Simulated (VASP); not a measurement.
# Na3ScF6 (Fm-3m) in VASP: notebook

The runs below take Na3ScF6 through single point, with r2SCAN.

All numbers are computed with VASP 6.6.1; they aren't measurements. Logs are shortened: lines on timing, memory, paths and dates and some standing lists are left out, and cuts for length are marked.

### 1 The cell of the first run

The structure is cubic, space group Fm-3m (No. 225). The conventional cell has a = 8.431 Å, b = 8.431 Å, c = 8.431 Å, α = 90.00°, β = 90.00°, γ = 90.00°. Within 3.9 Å of Na (site symmetry -43m) lie 12 F at 2.98 Å and 4 Na at 3.65 Å and 4 Sc at 3.65 Å. Within 2.9 Å of Na (site symmetry m-3m) lie 6 F at 2.20 Å. Sc (site symmetry m-3m) has 6 F at 2.01 Å within 2.7 Å. F (site symmetry 4mm) has 1 Sc at 2.01 Å and 1 Na at 2.20 Å within 2.7 Å.

### 2 Single point, r2SCAN

POSCAR reads:

```
Na3ScF6
1.0
    0.0000000000      4.2153150000      4.2153150000
    4.2153150000      0.0000000000      4.2153150000
    4.2153150000      4.2153150000      0.0000000000
Na Sc F
3 1 6
Direct
    0.7500000000      0.7500000000      0.7500000000
    0.2500000000      0.2500000000      0.2500000000
    0.5000000000      0.5000000000      0.5000000000
    0.0000000000      0.0000000000      0.0000000000
    0.7609960000      0.2390040000      0.2390040000
    0.2390040000      0.2390040000      0.7609960000
    0.2390040000      0.7609960000      0.7609960000
    0.2390040000      0.7609960000      0.2390040000
    0.7609960000      0.2390040000      0.7609960000
    0.7609960000      0.7609960000      0.2390040000
```

INCAR.step1 reads:

```
  PREC = Accurate
  ENCUT = 520
  ISMEAR = 0
  SIGMA = 0.1
  LREAL = F
  LASPH = T
  NELM = 80
  NBANDS = 48
  GGA = PE
  ALGO = Normal
  EDIFF = 1E-4
  LWAVE = T
  LCHARG = F
```

INCAR.step2 reads:

```
  PREC = Accurate
  ENCUT = 520
  EDIFF = 1E-7
  ISMEAR = 0
  SIGMA = 0.1
  LREAL = F
  LASPH = T
  NELM = 80
  ALGO = Normal
  ISIF = 2
  LWAVE = F
  LCHARG = F
  METAGGA = R2SCAN
  LMIXTAU = T
  NBANDS = 48
  ISTART = 1
```

KPOINTS reads:

```
regular mesh
0
Gamma
  4 4 4
```

Potentials or basis: VASP PAW PBE potentials, release 64 (Na_pv, Sc_sv, F).

The run is started by

```sh
cat potpaw_PBE.64/Na_pv/POTCAR potpaw_PBE.64/Sc_sv/POTCAR potpaw_PBE.64/F/POTCAR > POTCAR
cp INCAR.step1 INCAR
mpirun -np 1 vasp_std > vasp.out
cp INCAR.step2 INCAR
mpirun -np 1 vasp_std > vasp.out
```

OUTCAR:

```text
PREC = Accurate
   ENCUT = 520
   EDIFF = 1E-7
   ISMEAR = 0
   LREAL = F
   LASPH = T
   NELM = 80
   ISIF = 2
   METAGGA = R2SCAN
   ISTART = 1

 ion  position               nearest neighbor table
   1  0.750  0.750  0.750-
   2  0.250  0.250  0.250-
   3  0.500  0.500  0.500-   5 2.20   6 2.20   7 2.20   8 2.20   9 2.20  10 2.20
   4  0.000  0.000  0.000-   5 2.01   6 2.01   7 2.01   8 2.01   9 2.01  10 2.01
   5  0.761  0.239  0.239-   4 2.01   3 2.20
   6  0.239  0.239  0.761-   4 2.01   3 2.20
   7  0.239  0.761  0.761-   4 2.01   3 2.20
   8  0.239  0.761  0.239-   4 2.01   3 2.20
   9  0.761  0.239  0.761-   4 2.01   3 2.20
  10  0.761  0.761  0.239-   4 2.01   3 2.20

  LATTYP: Found a face centered cubic cell.
 ALAT       =     8.4306300000

  Lattice vectors:

 A1 = (   0.0000000000,   4.2153150000,   4.2153150000)
 A2 = (   4.2153150000,   0.0000000000,   4.2153150000)
 A3 = (   4.2153150000,   4.2153150000,   0.0000000000)

Analysis of symmetry for initial positions (statically):
=====================================================================
 Subroutine PRICEL returns:
 Original cell was already a primitive cell.

 Routine SETGRP: Setting up the symmetry group for a
 face centered cubic supercell.

 Subroutine GETGRP returns: Found 48 space group operations
 (whereof 48 operations were pure point group operations)
 out of a pool of 48 trial point group operations.

The static configuration has the point symmetry O_h .

Analysis of symmetry for dynamics (positions and initial velocities):
=====================================================================
 Subroutine PRICEL returns:
 Original cell was already a primitive cell.

 Routine SETGRP: Setting up the symmetry group for a
 face centered cubic supercell.

 Subroutine GETGRP returns: Found 48 space group operations
 (whereof 48 operations were pure point group operations)
 out of a pool of 48 trial point group operations.

The dynamic configuration has the point symmetry O_h .

 Subroutine INISYM returns: Found 48 space group operations
 (whereof 48 operations are pure point group operations),
 and found     1 'primitive' translations

----------------------------------------------------------------------------------------

                                     Primitive cell

  volume of cell :     149.8029

  direct lattice vectors                    reciprocal lattice vectors
     0.000000000  4.215315000  4.215315000    -0.118615098  0.118615098  0.118615098
     4.215315000  0.000000000  4.215315000     0.118615098 -0.118615098  0.118615098
     4.215315000  4.215315000  0.000000000     0.118615098  0.118615098 -0.118615098

  length of vectors
     5.961355643  5.961355643  5.961355643     0.205447376  0.205447376  0.205447376

  position of ions in fractional coordinates (direct lattice)
     0.750000000  0.750000000  0.750000000
     0.250000000  0.250000000  0.250000000
     0.500000000  0.500000000  0.500000000
     0.000000000  0.000000000  0.000000000
     0.760996000  0.239004000  0.239004000
     0.239004000  0.239004000  0.760996000
     0.239004000  0.760996000  0.760996000
     0.239004000  0.760996000  0.239004000
     0.760996000  0.239004000  0.760996000
     0.760996000  0.760996000  0.239004000

  ion indices of the primitive-cell ions
   primitive index   ion index
                 1           1
                 2           2
                 3           3
                 4           4
                 5           5
                 6           6
                 7           7
                 8           8
                 9           9
                10          10

----------------------------------------------------------------------------------------

 KPOINTS: regular mesh

Automatic generation of k-mesh.
 Grid dimensions read from file:
 generate k-points for:    4    4    4

 Generating k-lattice:

  Cartesian coordinates                     Fractional coordinates (reciprocal lattice)
    -0.029653774  0.029653774  0.029653774     0.250000000  0.000000000  0.000000000
     0.029653774 -0.029653774  0.029653774     0.000000000  0.250000000  0.000000000
     0.029653774  0.029653774 -0.029653774     0.000000000  0.000000000  0.250000000

  Length of vectors
     0.051361844  0.051361844  0.051361844

  Shift w.r.t. Gamma in fractional coordinates (k-lattice)
     0.000000000  0.000000000  0.000000000

 Subroutine IBZKPT returns following result:
 ===========================================

 Found      8 irreducible k-points:

 Following reciprocal coordinates:
            Coordinates               Weight
  0.000000  0.000000  0.000000      1.000000
  0.250000  0.000000  0.000000      8.000000
  0.500000  0.000000  0.000000      4.000000
  0.250000  0.250000  0.000000      6.000000
  0.500000  0.250000  0.000000     24.000000
 -0.250000  0.250000  0.000000     12.000000
  0.500000  0.500000  0.000000      3.000000
 -0.250000  0.500000  0.250000      6.000000
   k-points           NKPTS =      8   k-points in BZ     NKDIM =      8   number of bands    NBANDS=     48
   number of dos      NEDOS =    301   number of ions     NIONS =     10
   total plane-waves  NPLWV = 110592
   dimension x,y,z NGX =    48 NGY =   48 NGZ =   48
   dimension x,y,z NGXF=    96 NGYF=   96 NGZF=   96
   ions per type =               3   1   6
   NGX,Y,Z   is equivalent  to a cutoff of  13.39, 13.39, 13.39 a.u.
   NGXF,Y,Z  is equivalent  to a cutoff of  26.77, 26.77, 26.77 a.u.
 SYSTEM =  unknown system
   PREC   = accura    normal or accurate (medium, high low for compatibility)
   ISTART =      1    job   : 0-new  1-cont  2-samecut
   ICHARG =      0    charge: 1-file 2-atom 10-const
   ISPIN  =      1    spin polarized calculation?
   LNONCOLLINEAR =      F non collinear calculations
   LSORBIT =      F    spin-orbit coupling
   LASPH  =      T    aspherical Exc in radial PAW
   ENCUT  =  520.0 eV  38.22 Ry    6.18 a.u.  11.08 11.08 11.08*2*pi/ulx,y,z
   NELM   =     80;   NELMIN=  2; NELMDL=  0     # of ELM steps
   EDIFF  = 0.1E-06   stopping-criterion for ELM
   LREAL  =      F    real-space projection
   EDIFFG = 0.1E-05   stopping-criterion for IOM
   NSW    =      0    number of steps for IOM
   IBRION =     -1    ionic relax: 0-MD 1-quasi-New 2-CG
   NFREE  =      0    steps in history (QN), initial steepest desc. (CG)
   ISIF   =      2    stress and relaxation
   ISYM   =      2    0-nonsym 1-usesym 2-fastsym
   POTIM  = 0.5000    time-step for ionic-motion
   TEBEG  =    0.0;   TEEND  =   0.0 temperature during run
   PSTRESS=    0.0 pullay stress
   NELECT =      74.0000    total number of electrons
   NUPDOWN=      -1.0000    fix difference up-down
   EMIN   =  10.00;   EMAX   =-10.00  energy-range for DOS
   EFERMI =   0.00;   METHOD = LEGACY
   ISMEAR =     0;   SIGMA  =   0.10  broadening in eV -4-tet -1-fermi 0-gaus
   EFERMI_NEDOS =   21; number of points for ismear=-14 and -15
   IALGO  =     38    algorithm
   IMIX   =      4    mixing-type and parameters
     AMIX     =   0.40;   BMIX     =  1.00
     AMIX_MAG =   1.60;   BMIX_MAG =  1.00
  volume/ion in A,a.u.               =      14.98       101.09
  Fermi-wavevector in a.u.,A,eV,Ry     =   1.294132  2.445556 22.786747  1.674779
  Thomas-Fermi vector in A             =   2.425734
   LORBIT       =      0    0 simple, 1 ext, 2 COOP (PROOUT), +10 PAW based schemes
   METAGGA = R2SCAN    functional components
   LHFCALC =     F    Hartree Fock is set to
   AEXX    =    0.0000 exact exchange contribution
   IVDW    =     0    specifies the selected vdW correction
   LEPSILON=     F    determine dielectric tensor
   LRPA    =     F    only Hartree local field effects (RPA)
 non-spin polarized calculation
 Gauss-broadening in eV      SIGMA  =   0.10
  energy-cutoff  :      520.00
  volume of cell :      149.80
 maximum number of plane-waves:      4056
 NGX is ok and might be reduce to    48
   NGX = 23   NGY = 23   NGZ = 23

 number of electron      74.0000072 magnetization

 Free energy of the ion-electron system (eV)
  ---------------------------------------------------
  ext. energy  EPLUGINS =         0.00000000
  ---------------------------------------------------
  free energy    TOTEN  =       -74.58898971 eV

  energy without entropy =      -74.58898971  energy(sigma->0) =      -74.58898971

 E-fermi :  -2.6969     XC(G=0):  -8.9446

 val. band max:       -3.1348613039   @ k =   0.0000   0.0000   0.0000
 cond. band min:       3.3228446362   @ k =   0.0000   0.0000   0.0000
 fundamental gap:      6.4577059401
 Fermi energy:        -2.6968772735

 k-point     1 :       0.0000    0.0000    0.0000
  band No.  band energies     occupation
      1     -50.4500      2.00000
      2     -28.4597      2.00000
      3     -28.4597      2.00000
      4     -28.4597      2.00000
      5     -24.4319      2.00000
      6     -24.4318      2.00000
[... 40 lines left out ...]
     47       9.6318      0.00000
     48      10.4224      0.00000

 k-point     2 :       0.2500    0.0000    0.0000
  band No.  band energies     occupation
      1     -50.4500      2.00000
      2     -28.4612      2.00000
      3     -28.4590      2.00000
      4     -28.4590      2.00000
      5     -24.4371      2.00000
      6     -24.4334      2.00000
[... 40 lines left out ...]
     47       9.3184      0.00000
     48       9.8579      0.00000

 k-point     3 :       0.5000    0.0000    0.0000
  band No.  band energies     occupation
      1     -50.4500      2.00000
      2     -28.4628      2.00000
      3     -28.4582      2.00000
      4     -28.4582      2.00000
      5     -24.4453      2.00000
      6     -24.4352      2.00000
[... 244 lines left out ...]
     47       7.9914      0.00000
     48      10.8407      0.00000

 k-point     8 :      -0.2500    0.5000    0.2500
  band No.  band energies     occupation
      1     -50.4500      2.00000
      2     -28.4608      2.00000
      3     -28.4608      2.00000
      4     -28.4598      2.00000
      5     -24.4527      2.00000
      6     -24.4424      2.00000
[... 40 lines left out ...]
     47       9.7073      0.00000
     48       9.7074      0.00000

------------------------ aborting loop because EDIFF is reached ----------------------------------------

  FORCE on cell =-STRESS in cart. coord.  units (eV):
  Direction    XX          YY          ZZ          XY          YZ          ZX
  --------------------------------------------------------------------------------------
  -------------------------------------------------------------------------------------
  Total       -2.2583970     -2.2583970     -2.2583970     -0.0000000      0.0000000      0.0000000
  in kB      -24.1540950    -24.1540950    -24.1540950     -0.0000000      0.0000000      0.0000000
  external PRESSURE =     -24.1540950 kB  Pullay stress =       0.0000000 kB

 VOLUME and BASIS-vectors are now :
 -----------------------------------------------------------------------------
  energy-cutoff  :      520.00
  volume of cell :      149.80
      direct lattice vectors                 reciprocal lattice vectors
     0.000000000  4.215315000  4.215315000    -0.118615098  0.118615098  0.118615098
     4.215315000  0.000000000  4.215315000     0.118615098 -0.118615098  0.118615098
     4.215315000  4.215315000  0.000000000     0.118615098  0.118615098 -0.118615098

 POSITION                                       TOTAL-FORCE (eV/Angst)
 -----------------------------------------------------------------------------------
      6.32297      6.32297      6.32297         0.000000     -0.000000     -0.000000
      2.10766      2.10766      2.10766         0.000000     -0.000000      0.000000
      4.21532      4.21532      4.21532        -0.000000     -0.000000     -0.000000
      0.00000      0.00000      0.00000        -0.000000     -0.000000      0.000000
      2.01495      4.21532      4.21532        -0.023471     -0.000000      0.000000
      4.21532      4.21532      2.01495        -0.000000     -0.000000     -0.023471
      6.41568      4.21532      4.21532         0.023471     -0.000000      0.000000
      4.21532      2.01495      4.21532        -0.000000     -0.023471      0.000000
      4.21532      6.41568      4.21532        -0.000000      0.023471      0.000000
      4.21532      4.21532      6.41568        -0.000000     -0.000000      0.023471
 -----------------------------------------------------------------------------------
    total drift:                                0.000000      0.000000     -0.000000

  FREE ENERGIE OF THE ION-ELECTRON SYSTEM (eV)
  ---------------------------------------------------
  free  energy   TOTEN  =       -74.5889897053 eV

  energy  without entropy=      -74.5889897052  energy(sigma->0) =      -74.58898971
```

Run time: 7.3 min. Hardware: 1 thread of AMD EPYC 7R43 (Zen 3), shared host; peak memory 0.33 GiB.

What came out:

```yaml
Free_energy: -74.5890 eV
Pressure: -2.4 GPa
Largest_force: 0.023 eV/Å
Band_gap_on_the_k_mesh: 6.46 eV, direct
```

Forces in eV/Å, atoms in the order of the input:
```
Na   0.000  0.000  0.000
Na   0.000  0.000  0.000
Na   0.000  0.000  0.000
Sc   0.000  0.000  0.000
F   -0.023  0.000  0.000
F    0.000  0.000 -0.023
F    0.023  0.000  0.000
F    0.000 -0.023  0.000
F    0.000  0.023  0.000
F    0.000  0.000  0.023
```

Levels at points of the mesh, in eV from the valence-band top:
```tsv
k point	band 35	band 36	band 37	band 38	band 39	band 40
(0.00, 0.00, 0.00)	0.00	0.00	0.00	6.46	7.89	7.89
(0.50, 0.00, 0.00)	-0.26	-0.26	-0.17	7.89	7.95	7.95
(0.50, 0.50, 0.00)	-0.34	-0.34	-0.01	7.91	7.99	7.99
```

Caveat: the PAW data sets were made with another functional, which shifts forces and pressure a little. r2SCAN opens gaps a little over a GGA but as a rule still falls short of measured ones.

[end of part 1 of 2]
